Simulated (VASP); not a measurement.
# Sr2NCl (R-3m) in VASP: single point with LDA

Aim: the single point of Sr2NCl with LDA.

All numbers are computed with VASP 6.6.1; they aren't measurements. Logs are shortened: lines on timing, memory, paths and dates and some standing lists are left out, and cuts for length are marked.

### Step 1. Starting point

It takes space group R-3m (No. 166, trigonal). Conventional cell: a = 3.889 Å, b = 3.889 Å, c = 20.898 Å, α = 90.00°, β = 90.00°, γ = 120.00°. Around Sr (site symmetry 3m) lie 3 N at 2.61 Å. N (site symmetry -3m) has 6 Sr at 2.61 Å as nearest neighbours. Around Cl (site symmetry -3m) lie 6 Sr at 3.10 Å.

### Step 2. Single point, LDA

Input file INCAR:

```
  ALGO = Normal
  EDIFF = 1E-6
  ENCUT = 520
  GGA = CA
  ISIF = 2
  ISMEAR = 0
  LASPH = T
  LCHARG = T
  LELF = T
  LREAL = F
  LVHAR = T
  LWAVE = F
  NBANDS = 24
  NELM = 100
  PREC = Accurate
  SIGMA = 0.1
```

Input file KPOINTS:

```
k-points
0
Gamma
  6 6 6
```

Input file POSCAR:

```
Sr2NCl
1.0
    1.9442986176      1.1225413302      6.9659000000
   -1.9442986176      1.1225413302      6.9659000000
    0.0000000000     -2.2450826605      6.9659000000
Sr N Cl
2 1 1
Direct
    0.2308000000      0.2308000000      0.2308000000
    0.7692000000      0.7692000000      0.7692000000
    0.5000000000      0.5000000000      0.5000000000
    0.0000000000      0.0000000000      0.0000000000
```

Potentials or basis: VASP PAW LDA potentials, release 64 (Sr_sv, N, Cl).

The run is started by

```sh
$ cat potpaw_LDA.64/Sr_sv/POTCAR potpaw_LDA.64/N/POTCAR potpaw_LDA.64/Cl/POTCAR > POTCAR
$ mpirun -np 1 vasp_std > vasp.out
```

OUTCAR:

```text
EDIFF = 1E-6
   ENCUT = 520
   GGA = CA
   ISIF = 2
   ISMEAR = 0
   LASPH = T
   LREAL = F
   NELM = 100
   PREC = Accurate

 ion  position               nearest neighbor table
   1  0.231  0.231  0.231-   3 2.61   3 2.61   3 2.61   4 3.10   4 3.10   4 3.10   2 3.50   2 3.50
                             2 3.50   2 4.84   2 4.84   2 4.84
   2  0.769  0.769  0.769-   3 2.61   3 2.61   3 2.61   4 3.10   4 3.10   4 3.10   1 3.50   1 3.50
                             1 3.50   1 4.84   1 4.84   1 4.84
   3  0.500  0.500  0.500-   1 2.61   2 2.61   1 2.61   1 2.61   2 2.61   2 2.61
   4  0.000  0.000  0.000-   2 3.10   1 3.10   2 3.10   2 3.10   1 3.10   1 3.10

  LATTYP: Found a trigonal (rhomboedric) cell.
 ALAT       =     7.3187539214
 COS(alpha) =     0.8588497537

  Lattice vectors:

 A1 = (   1.9442986176,   1.1225413302,   6.9659000000)
 A2 = (  -1.9442986176,   1.1225413302,   6.9659000000)
 A3 = (   0.0000000000,  -2.2450826605,   6.9659000000)

Analysis of symmetry for initial positions (statically):
=====================================================================
 Subroutine PRICEL returns:
 Original cell was already a primitive cell.

 Routine SETGRP: Setting up the symmetry group for a
 trigonal (rhombohedral) supercell.

 Subroutine GETGRP returns: Found 12 space group operations
 (whereof 12 operations were pure point group operations)
 out of a pool of 12 trial point group operations.

The static configuration has the point symmetry D_3d.

Analysis of symmetry for dynamics (positions and initial velocities):
=====================================================================
 Subroutine PRICEL returns:
 Original cell was already a primitive cell.

 Routine SETGRP: Setting up the symmetry group for a
 trigonal (rhombohedral) supercell.

 Subroutine GETGRP returns: Found 12 space group operations
 (whereof 12 operations were pure point group operations)
 out of a pool of 12 trial point group operations.

The dynamic configuration has the point symmetry D_3d.

 Subroutine INISYM returns: Found 12 space group operations
 (whereof 12 operations are pure point group operations),
 and found     1 'primitive' translations

----------------------------------------------------------------------------------------

                                     Primitive cell

  volume of cell :      91.2208

  direct lattice vectors                    reciprocal lattice vectors
     1.944298618  1.122541330  6.965900000     0.257162143  0.148472633  0.047852156
    -1.944298618  1.122541330  6.965900000    -0.257162143  0.148472633  0.047852156
     0.000000000 -2.245082661  6.965900000     0.000000000 -0.296945265  0.047852156

  length of vectors
     7.318753921  7.318753921  7.318753921     0.300776195  0.300776195  0.300776195

  position of ions in fractional coordinates (direct lattice)
     0.230800000  0.230800000  0.230800000
     0.769200000  0.769200000  0.769200000
     0.500000000  0.500000000  0.500000000
     0.000000000  0.000000000  0.000000000

  ion indices of the primitive-cell ions
   primitive index   ion index
                 1           1
                 2           2
                 3           3
                 4           4

----------------------------------------------------------------------------------------

 KPOINTS: k-points

Automatic generation of k-mesh.
 Grid dimensions read from file:
 generate k-points for:    6    6    6

 Generating k-lattice:

  Cartesian coordinates                     Fractional coordinates (reciprocal lattice)
     0.042860357  0.024745439  0.007975359     0.166666667 -0.000000000  0.000000000
    -0.042860357  0.024745439  0.007975359    -0.000000000  0.166666667  0.000000000
     0.000000000 -0.049490878  0.007975359    -0.000000000 -0.000000000  0.166666667

  Length of vectors
     0.050129366  0.050129366  0.050129366

  Shift w.r.t. Gamma in fractional coordinates (k-lattice)
     0.000000000  0.000000000  0.000000000

 Subroutine IBZKPT returns following result:
 ===========================================

 Found     32 irreducible k-points:

 Following reciprocal coordinates:
            Coordinates               Weight
  0.000000  0.000000  0.000000      1.000000
  0.166667  0.000000  0.000000      6.000000
  0.333333  0.000000  0.000000      6.000000
  0.500000  0.000000  0.000000      3.000000
  0.166667  0.166667  0.000000      6.000000
  0.333333  0.166667  0.000000     12.000000
[... 16 lines left out ...]
  0.500000  0.500000  0.166667      6.000000
 -0.333333  0.500000  0.166667     12.000000
 [... further k-points ...]
   k-points           NKPTS =     32   k-points in BZ     NKDIM =     32   number of bands    NBANDS=     24
   number of dos      NEDOS =    301   number of ions     NIONS =      4
   total plane-waves  NPLWV = 157464
   dimension x,y,z NGX =    54 NGY =   54 NGZ =   54
   dimension x,y,z NGXF=   108 NGYF=  108 NGZF=  108
   ions per type =               2   1   1
   NGX,Y,Z   is equivalent  to a cutoff of  12.27, 12.27, 12.27 a.u.
   NGXF,Y,Z  is equivalent  to a cutoff of  24.53, 24.53, 24.53 a.u.
 SYSTEM =  unknown system
   PREC   = accura    normal or accurate (medium, high low for compatibility)
   ISTART =      0    job   : 0-new  1-cont  2-samecut
   ICHARG =      2    charge: 1-file 2-atom 10-const
   ISPIN  =      1    spin polarized calculation?
   LNONCOLLINEAR =      F non collinear calculations
   LSORBIT =      F    spin-orbit coupling
   LASPH  =      T    aspherical Exc in radial PAW
   ENCUT  =  520.0 eV  38.22 Ry    6.18 a.u.  13.61 13.61 13.61*2*pi/ulx,y,z
   NELM   =    100;   NELMIN=  2; NELMDL= -5     # of ELM steps
   EDIFF  = 0.1E-05   stopping-criterion for ELM
   LREAL  =      F    real-space projection
   EDIFFG = 0.1E-04   stopping-criterion for IOM
   NSW    =      0    number of steps for IOM
   IBRION =     -1    ionic relax: 0-MD 1-quasi-New 2-CG
   NFREE  =      0    steps in history (QN), initial steepest desc. (CG)
   ISIF   =      2    stress and relaxation
   ISYM   =      2    0-nonsym 1-usesym 2-fastsym
   POTIM  = 0.5000    time-step for ionic-motion
   TEBEG  =    0.0;   TEEND  =   0.0 temperature during run
   PSTRESS=    0.0 pullay stress
   NELECT =      32.0000    total number of electrons
   NUPDOWN=      -1.0000    fix difference up-down
   EMIN   =  10.00;   EMAX   =-10.00  energy-range for DOS
   EFERMI =   0.00;   METHOD = LEGACY
   ISMEAR =     0;   SIGMA  =   0.10  broadening in eV -4-tet -1-fermi 0-gaus
   EFERMI_NEDOS =   21; number of points for ismear=-14 and -15
   IALGO  =     38    algorithm
   IMIX   =      4    mixing-type and parameters
     AMIX     =   0.40;   BMIX     =  1.00
     AMIX_MAG =   1.60;   BMIX_MAG =  1.00
  volume/ion in A,a.u.               =      22.81       153.90
  Fermi-wavevector in a.u.,A,eV,Ry     =   1.154588  2.181854 18.137553  1.333073
  Thomas-Fermi vector in A             =   2.291223
   LORBIT       =      0    0 simple, 1 ext, 2 COOP (PROOUT), +10 PAW based schemes
   GGA     = CA    functional components
   LHFCALC =     F    Hartree Fock is set to
   AEXX    =    0.0000 exact exchange contribution
   IVDW    =     0    specifies the selected vdW correction
   LEPSILON=     F    determine dielectric tensor
   LRPA    =     F    only Hartree local field effects (RPA)
 non-spin polarized calculation
 Gauss-broadening in eV      SIGMA  =   0.10
  energy-cutoff  :      520.00
  volume of cell :       91.22
 maximum number of plane-waves:      2472
   NGX = 27   NGY = 27   NGZ = 27

 number of electron      32.0000001 magnetization

 Free energy of the ion-electron system (eV)
  ---------------------------------------------------
  ext. energy  EPLUGINS =         0.00000000
  ---------------------------------------------------
  free energy    TOTEN  =       -21.38212049 eV

  energy without entropy =      -21.38212049  energy(sigma->0) =      -21.38212049

 E-fermi :   3.1512     XC(G=0):  -9.6718

 val. band max:        2.6322844074   @ k =   0.5000   0.5000   0.0000
 cond. band min:       4.3501147811   @ k =   0.5000   0.5000   0.0000
 fundamental gap:      1.7178303737
 Fermi energy:         3.1511585306

 k-point     1 :       0.0000    0.0000    0.0000
  band No.  band energies     occupation
      1     -31.0348      2.00000
      2     -30.9384      2.00000
      3     -14.3113      2.00000
      4     -13.0102      2.00000
      5     -13.0102      2.00000
      6     -13.0007      2.00000
[... 16 lines left out ...]
     23       8.1447      0.00000
     24       8.6445      0.00000

 k-point     2 :       0.1667    0.0000    0.0000
  band No.  band energies     occupation
      1     -31.0190      2.00000
      2     -30.9342      2.00000
      3     -14.1815      2.00000
      4     -13.3372      2.00000
      5     -13.1986      2.00000
      6     -13.0563      2.00000
[... 16 lines left out ...]
     23       8.2497      0.00000
     24       9.3114      0.00000

 k-point     3 :       0.3333    0.0000    0.0000
  band No.  band energies     occupation
      1     -30.9837      2.00000
      2     -30.9293      2.00000
      3     -13.9113      2.00000
      4     -13.6646      2.00000
      5     -13.4540      2.00000
      6     -13.1368      2.00000
[... 16 lines left out ...]
     23       9.1645      0.00000
     24       9.5745      0.00000
[... 514 lines left out ...]
 k-point    23 :       0.5000    0.5000    0.1667
  band No.  band energies     occupation
      1     -30.9830      2.00000
      2     -30.9301      2.00000
      3     -14.0383      2.00000
      4     -13.6428      2.00000
      5     -13.1604      2.00000
      6     -13.1458      2.00000
[... 16 lines left out ...]
     23       8.9484      0.00000
     24       9.4761      0.00000

 k-point    24 :      -0.3333    0.5000    0.1667
  band No.  band energies     occupation
      1     -30.9616      2.00000
      2     -30.9313      2.00000
      3     -14.0082      2.00000
      4     -13.6150      2.00000
      5     -13.3422      2.00000
      6     -13.1259      2.00000
[... 16 lines left out ...]
     23       9.6218      0.00000
     24       9.9976      0.00000

 [... further k-points ...]

------------------------ aborting loop because EDIFF is reached ----------------------------------------

  FORCE on cell =-STRESS in cart. coord.  units (eV):
  Direction    XX          YY          ZZ          XY          YZ          ZX
  --------------------------------------------------------------------------------------
  -------------------------------------------------------------------------------------
  Total       -1.9034785     -1.9034785     -1.5541033      0.0000000      0.0000000     -0.0000000
  in kB      -33.4321856    -33.4321856    -27.2958529      0.0000000      0.0000000     -0.0000000
  external PRESSURE =     -31.3867414 kB  Pullay stress =       0.0000000 kB

 VOLUME and BASIS-vectors are now :
 -----------------------------------------------------------------------------
  energy-cutoff  :      520.00
  volume of cell :       91.22
      direct lattice vectors                 reciprocal lattice vectors
     1.944298618  1.122541330  6.965900000     0.257162143  0.148472633  0.047852156
    -1.944298618  1.122541330  6.965900000    -0.257162143  0.148472633  0.047852156
     0.000000000 -2.245082661  6.965900000     0.000000000 -0.296945265  0.047852156

 POSITION                                       TOTAL-FORCE (eV/Angst)
 -----------------------------------------------------------------------------------
      0.00000     -0.00000      4.82319         0.000000      0.000000     -0.123976
      0.00000     -0.00000     16.07451         0.000000     -0.000000      0.123976
      0.00000     -0.00000     10.44885         0.000000      0.000000     -0.000000
      0.00000      0.00000      0.00000         0.000000     -0.000000      0.000000
 -----------------------------------------------------------------------------------
    total drift:                               -0.000000     -0.000000      0.000000

  FREE ENERGIE OF THE ION-ELECTRON SYSTEM (eV)
  ---------------------------------------------------
  free  energy   TOTEN  =       -21.3821204876 eV

  energy  without entropy=      -21.3821204876  energy(sigma->0) =      -21.38212049
```

Wall time 3.2 min (1 thread of Intel Xeon Platinum 8488C (Sapphire Rapids), shared host); peak memory 0.33 GiB.

What came out:

```
Free energy            : -21.3821 eV
Pressure               : -3.1 GPa
Largest force          : 0.124 eV/Å
Band gap on the k mesh : 1.72 eV, direct
```

Forces on the atoms (eV/Å):
```
Sr   0.000  0.000 -0.124
Sr   0.000  0.000  0.124
N    0.000  0.000  0.000
Cl   0.000  0.000  0.000
```

Stress tensor (GPa, compression positive):
```
-3.34  0.00  0.00
 0.00 -3.34  0.00
 0.00  0.00 -2.73
```

Levels at points of the mesh, in eV from the valence-band top:
```
           k point  band 13  band 14  band 15  band 16  band 17  band 18  band 19  band 20
(0.00, 0.00, 0.00)    -3.78    -0.90    -0.17    -0.17     1.91     3.44     4.20     4.20
(0.50, 0.00, 0.00)    -4.08    -1.12    -0.07    -0.07     2.58     3.51     4.63     5.30
(0.50, 0.50, 0.00)    -4.10    -0.80    -0.02     0.00     1.72     3.93     5.17     5.35
(0.50, 0.50, 0.50)    -3.76    -1.43    -0.28    -0.28     2.84     3.82     4.49     4.69
```
